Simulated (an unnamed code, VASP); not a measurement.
# PbF2 (Fluorocronite): VASP beside the unnamed code, part 2 of 2

Aim: how closely do two programs agree when they are given the same cell, functional and k mesh? The cell is taken from a series of runs on this material, whose earlier steps may have relaxed, scaled, displaced or heated it; both programs get it as it stands.

VASP 6.6.1 and the unnamed code.

So far. Step 2 (VASP: relaxation of cell and atoms, LDA, spin-orbit …): VASP adds spin-orbit coupling inside the spheres on scalar-relativistic partial waves, which describe the 6p1/2 states imperfectly, so such gaps can be off by a tenth of an eV or more.

### 3. The unnamed code: relaxation of cell and atoms, LDA, spin-orbit coupling

Level of this step: the unnamed code beside VASP: Kohn-Sham DFT, plane waves, LDA, spin-orbit coupling (unnamed code).

The unnamed code runs on its fully relativistic PAW (standard-fr) files.

The same cell, functional (in two slightly different forms), mesh and smearing now go to the unnamed code, which takes its cutoff from its data sets.

Contents of input.yaml:

```yaml
crystal:
  lattice:
    - [0.0, 2.96366, 2.96366]
    - [2.96366, 0.0, 2.96366]
    - [2.96366, 2.96366, 0.0]
  atoms:
    - { symbol: Pb, position: [0.0, 0.0, 0.0] }
    - { symbol: F, position: [0.25, 0.25, 0.25] }
    - { symbol: F, position: [0.75, 0.75, 0.75] }
kpoints:
  mp_grid: { grid: [6, 6, 6] }
hamiltonian:
  xc: lda
  pseudopotentials: { kind: paw_fr }
scf:
  occupations: { method: gaussian, width: 0.02 }
output:
  forces: true
  stress: true
  eigenvalues: true
magnetization:
  noncollinear: true
  spin_orbit: true
relax:
  adjacent_minimum: "off"
  f_tol: 0.005
  max_steps: 60
  cell: { stress_tol: 0.03 }
```

Run with:

```bash
> dft run input.yaml --threads 4 --pin off --max-ram 8192MiB --backend cpu --events-out ev --progress --plain --runs-dir out
```

Numbers of over 12 decimals in the logs are rounded to 6 here.

What it wrote:

```text
Engine: dft, aarch64-unknown-linux-gnu
Pseudopotentials: kind: paw_fr
Pseudopotential: Pb, paw_fr, valence charge 14, recommended cutoff 420 eV (normal), Pb.paw#standard-fr
Pseudopotential: F, paw_fr, valence charge 7, recommended cutoff 420 eV (normal), F.paw#standard-fr
Functional definition: SPW92
  exchange = slater_x
  correlation = pw_c
non-collinear run that drives no moment, with spin-orbit: no starting moment large enough to seed its density (crystal.atoms[].spin), no starting occupations that ask for one, no magnetisation constraint and no magnetic field, so the semilocal B_xc is pinned to zero
Crystal: 3 atoms, lattice volume = 52.061 Å³
Basis set: ecut = 420 eV, 965 PW (Γ)
Bands: 36, of which v1, the nominal top of the filled ones, is band 28 counted from 1 (27 counted from 0)
Symmetry: 48 space group operations + 48 with time reversal
Magnetic group: BNS 225.117 (UNI 1619), of the structure as read, at distance tolerance 3.7e-5 Å
k-points: 16 of 216
Projection manifold: j_resolved (fully-relativistic pseudo-atomic orbitals)
Non-local potential: Pb, projectors of the file, l = 0: 2, l = 1: 4, l = 2: 4, l = 3: 4
Non-local potential: F, projectors of the file, l = 0: 2, l = 1: 4, l = 2: 2
PAW form: soft (Blöchl's): semilocal exchange-correlation on the pseudo side does not see the compensation charge
PAW frozen core: Pb, regenerated for the run's functional, and the local potential with it (the file was generated under x = pbe(κ = 0.804, μ = 0.219515), c = pbe(β = 0.066725))
PAW frozen core: F, regenerated for the run's functional, and the local potential with it (the file was generated under x = pbe(κ = 0.804, μ = 0.219515), c = pbe(β = 0.066725))
PAW one-centre angular grid: Pb, 590 points (default); XC on 64 Gauss nodes
PAW one-centre angular grid: F, 110 points (default); XC on 64 Gauss nodes
Initial density: superposition of atomic densities (chi_scale 0.1, normalization cell, long waves kept (reshape's long-wave potential 0.01 eV rms))
Initial wavefunctions: pseudopotential atomic-orbital guess
Functional: x = slater, c = lda
SCF iter   1: F=—  HF=-13228.725352 eV  |F-HF|=—  |Δ(HF+E_count)|=         —  Δρ=9.05e-2  dr2=3.44e0  dr2_m=0.00e0 (ungated)  ethr=3.10e-3  |M|=0.00e0 ∫|m|=0.00e0 μB  |m|>n=0.0e0 m-floor=0.0e0 τ_xc=0.0e0  β_m=0.30  ⟨swp⟩=10.1  Hψ=1617  notcnv=0
preconditioner: auto → none  [insulator: Δε(μ)=2.824 eV  Ē_g=17.009 eV  σ=0.020 eV  W_gap=1.00  n_scr=14 (ndim 8)  ℏωp=27.2 eV  f_vac=0.064  D(μ)=0.00/eV (n_scr^D=0)  ε∞_Penn≈3.6]
SCF iter   2: F=—  HF=-13227.767529 eV  |F-HF|=—  |Δ(HF+E_count)|=   9.58e-1  Δρ=2.26e-2  dr2=2.78e-1  dr2_m=0.00e0 (ungated)  ethr=3.10e-3  |M|=0.00e0 ∫|m|=0.00e0 μB  |m|>n=0.0e0 m-floor=0.0e0 τ_xc=0.0e0  β_m=0.31  ⟨swp⟩=3.0  Hψ=670  notcnv=0  defer=34
SCF iter   3: F=—  HF=-13227.716907 eV  |F-HF|=—  |Δ(HF+E_count)|=   5.06e-2  Δρ=1.34e-2  dr2=7.49e-2  dr2_m=0.00e0 (ungated)  ethr=9.95e-4  |M|=0.00e0 ∫|m|=0.00e0 μB  |m|>n=0.0e0 m-floor=0.0e0 τ_xc=0.0e0  β_m=0.46  ⟨swp⟩=4.0  Hψ=612  notcnv=0  defer=34
SCF iter   4: F=—  HF=-13227.727928 eV  |F-HF|=—  |Δ(HF+E_count)|=   1.10e-2  Δρ=4.63e-3  dr2=5.00e-3  dr2_m=0.00e0 (ungated)  ethr=2.68e-4  |M|=0.00e0 ∫|m|=0.00e0 μB  |m|>n=0.0e0 m-floor=0.0e0 τ_xc=0.0e0  β_m=0.64  ⟨swp⟩=3.0  Hψ=557  notcnv=0  defer=34
SCF iter   5: F=—  HF=-13227.731330 eV  |F-HF|=—  |Δ(HF+E_count)|=   3.40e-3  Δρ=4.39e-4  dr2=7.56e-5  dr2_m=0.00e0 (ungated)  ethr=1.78e-5  |M|=0.00e0 ∫|m|=0.00e0 μB  |m|>n=0.0e0 m-floor=0.0e0 τ_xc=0.0e0  β_m=0.67  ⟨swp⟩=2.0  Hψ=430  notcnv=0  defer=34
SCF iter   6: F=—  HF=-13227.731314 eV  |F-HF|=—  |Δ(HF+E_count)|=   1.62e-5  Δρ=3.83e-5  dr2=5.79e-7  dr2_m=0.00e0 (ungated)  ethr=2.70e-7  |M|=0.00e0 ∫|m|=0.00e0 μB  |m|>n=0.0e0 m-floor=0.0e0 τ_xc=0.0e0  β_m=0.82  ⟨swp⟩=2.1  Hψ=448  notcnv=0  defer=34
SCF iter   7: F=-13227.731314 eV  HF=-13227.731314 eV  |F-HF|=2.24e-8  |Δ(HF+E_count)|=   2.28e-7  Δρ=6.50e-6  dr2=2.90e-8  dr2_m=0.00e0 (ungated)  ethr=3.57e-10  |M|=0.00e0 ∫|m|=0.00e0 μB  |m|>n=0.0e0 m-floor=0.0e0 τ_xc=0.0e0  ⟨swp⟩=12.5  Hψ=1459  notcnv=0
SCF 1 converged in 7 iterations: F = -13227.731314 eV  dr2 = 2.90e-8
  greatest PAW one-centre occupation: 0.982 electrons in one spin orbital (limit 2), on the Pb atom at site 0 (counted from 0), in its partial waves of l = 2
relax step   1: F+E_penalty+E_count = -13227.73131376 eV  Δ(F+E_penalty+E_count) = +0.000e0 eV  max|allowed force component| = 7.324e-18 eV/Å  Δτ_max = 0.0000 Å  P = -4.636 GPa  Ω = 52.061 Å³  (7 SCF iters, dr2 threshold 1.00e-7 eV, accepted)
[...]
relax step   5: F+E_penalty+E_count = -13227.77829361 eV  Δ(F+E_penalty+E_count) = +8.622e-3 eV  max|allowed force component| = 9.329e-17 eV/Å  Δτ_max = 0.0000 Å  P = -0.377 GPa  Ω = 49.201 Å³  stress off target by 3.77e-1 GPa  SCF on the basis re-selected at this cell (its energy is not comparable with the rows above)  (6 SCF iters)
[...]
relax step   6: F+E_penalty+E_count = -13227.77936394 eV  Δ(F+E_penalty+E_count) = -1.070e-3 eV  max|allowed force component| = 7.864e-17 eV/Å  Δτ_max = 0.0000 Å  P = -0.008 GPa  Ω = 49.004 Å³  energy of the carried Pulay correction = +8.328e-4 eV  (4 SCF iters, dr2 threshold 3.00e-7 eV, accepted)
[...]
relax step   7: F+E_penalty+E_count = -13227.77832551 eV  Δ(F+E_penalty+E_count) = +1.038e-3 eV  max|allowed force component| = 6.630e-17 eV/Å  Δτ_max = 0.0000 Å  P = -0.027 GPa  Ω = 49.004 Å³  stress off target by 2.74e-2 GPa  SCF on the basis re-selected at this cell (its energy is not comparable with the rows above)  (6 SCF iters)
basis re-selected at this cell: Δ(F+E_penalty+E_count) = +1.038e-3 eV, ΔP = -0.019 GPa vs the last step (what re-selecting the basis moved, of the pressure what is left beyond the Pulay correction that the steps carried, after the strain that the cell walked since its last selection, with what the two solves' SCF thresholds leave and, on support functions, any second-order correction that the steps lacked; it is no m [...]
SCF converged after 6 iterations
Magnetization: |M| = 0.0000 μB,  M = (+0.0000, +0.0000, +0.0000) μB
Absolute magnetization: 0.0000 μB (∫|m|)
  site 0: m = (+0.0000, +0.0000, +0.0000) μB, |m| = 0.0000 μB  (R = 1.04 Å)
  site 1: m = (+0.0000, +0.0000, +0.0000) μB, |m| = 0.0000 μB  (R = 1.04 Å)
  site 2: m = (+0.0000, +0.0000, +0.0000) μB, |m| = 0.0000 μB  (R = 1.04 Å)
Free energy (F): -13227.778326 eV
Harris-Foulkes:  -13227.778326 eV  (|F-HF|=1.82e-12)
Internal energy: -13227.778326 eV  (E = F + TS)
E sigma→0 (E₀):  -13227.778326 eV
Fermi energy:    7.437481 eV
--- Per-component energies (eV) ---
  E_band       = -113.471621
  E_kinetic    = 697.318986
  E_local      = -2186.756701  (includes V_loc(G=0)·N_el)
  E_nonlocal   = 506.345072
  E_hartree    = 834.574494
  E_xc         = -376.458729
  E_vxc        = -336.956052  (∫ρ·V_xc dr)
  E_paw        = -10510.293776  (= ΣΔE_a)
  E_vpaw       = -462.575998  (= ΣTr[D̂ρ^β])
  E_aug_tail   = 0.004112  (compensation charges beyond the density's cutoff)
  E_ewald      = -2192.692296
  E_core_change = 0.180512  (= ΣΔE_core)
  E_smearing   = -0.000000  (= −TS)
  E_closure    = -0.000000  (closes the sum)
  Σ components = -13227.778326   (vs F -13227.778326, Δ=0.00e0)
--- Forces (eV/Å), atoms counted from 1 ---
  atom   1  Pb    -0.00000000    -0.00000000     0.00000000
  atom   2  F     -0.00000000    -0.00000000    -0.00000000
  atom   3  F      0.00000000     0.00000000     0.00000000
  max |Σ_I F_I| component: 9.25e-18 eV/Å
--- Stress (GPa, compression-positive) ---
       -0.027438      -0.000000      -0.000000
       -0.000000      -0.027438      -0.000000
       -0.000000       0.000000      -0.027438
  P = ⅓ Tr σ = -0.0274 GPa (-0.274 kbar)
--- Band table (eV; the first three rows and the last of 16) ---
  k-point 0: bands = [... 24 lower, 3.1582, 3.1582, 3.1582, 3.1582, 10.3931, 10.3931, 12.8235, 12.8235, ... 4 higher]
  k-point 1: bands = [... 24 lower, 3.1039, 3.1039, 3.9115, 3.9115, 10.3228, 10.3228, 12.2536, 12.2536, ... 4 higher]
  k-point 2: bands = [... 24 lower, 2.9976, 2.9976, 4.9877, 4.9877, 10.0721, 10.0721, 12.2375, 12.2375, ... 4 higher]
  k-point 15: bands = [... 24 lower, 3.6589, 3.6589, 5.4744, 5.4744, 10.1335, 10.1335, 12.3033, 12.3033, ... 4 higher]
--- Relaxed structure (5 steps of the walk, 5 accepted, 2 SCFs on fresh bases) ---
  F+E_penalty+E_count = -13227.77832551 eV   max|allowed force component| = 6.630e-17 eV/Å   (the final SCF, on the basis selected at the relaxed cell)
  cell:  # Å, volume = 49.0040 Å³
    - [0, 2.904471, 2.904471]
    - [2.904471, 0, 2.904471]
    - [2.904471, 2.904471, 0]
  atoms:
    - { symbol: Pb, position: [0, 0, 0] }
    - { symbol: F, position: [0.25, 0.25, 0.25] }
    - { symbol: F, position: [0.75, 0.75, 0.750000] }
```

The job ended after 12 s (4 threads of Arm Neoverse V1, shared host; peak memory 0.51 GiB).

### 4. Differences

Known differences besides the potentials themselves: spin-orbit coupling enters by fully relativistic files in the unnamed code and inside the spheres in VASP; the two LDA forms differ slightly; the cutoff is 420 eV in the unnamed code and 600 eV in VASP; VASP's log shows a relativistic correction to its local exchange, the unnamed code's none; the unnamed code adds a Pulay correction to the stress that steers its cell, VASP none. Total energies have different zeros and are not compared.

Both answers:

```tsv
quantity	unnamed code	VASP	difference
volume (Å³)	49.00	48.97	+0.08 %
edge a after relaxation, in the typed setting (Å)	4.107	4.106	+0.02 %
```

### 5. What came out

```yaml
difference_in_volume_relaxation_of_cell_and_atoms_lda_spin_orbit_coupling: 0.076 %
```

In words: The difference in volume is 0.076 % (relaxation of cell and atoms, LDA, spin-orbit coupling), within the 1.2 % picked in this series as the mark of a large difference, as far as the stopping tolerances let one tell. How closely two codes agree says nothing of how well the functional describes the real material.

[Lines on the potential files, build, host, timing and source positions are cut from VASP's logs without a mark.]

[Logs are printed without paths, hosts, clocks, repeated set-up lines and the standing remarks that a program may print on its own settings, such as how far it seeks lower states.]

[Hosts, paths, dates, database ids (printed as entryN), source tags and the programs' standing remarks are cut or masked in the printed files.]

[VASP runs that did not converge can be left out without a line of their own.]
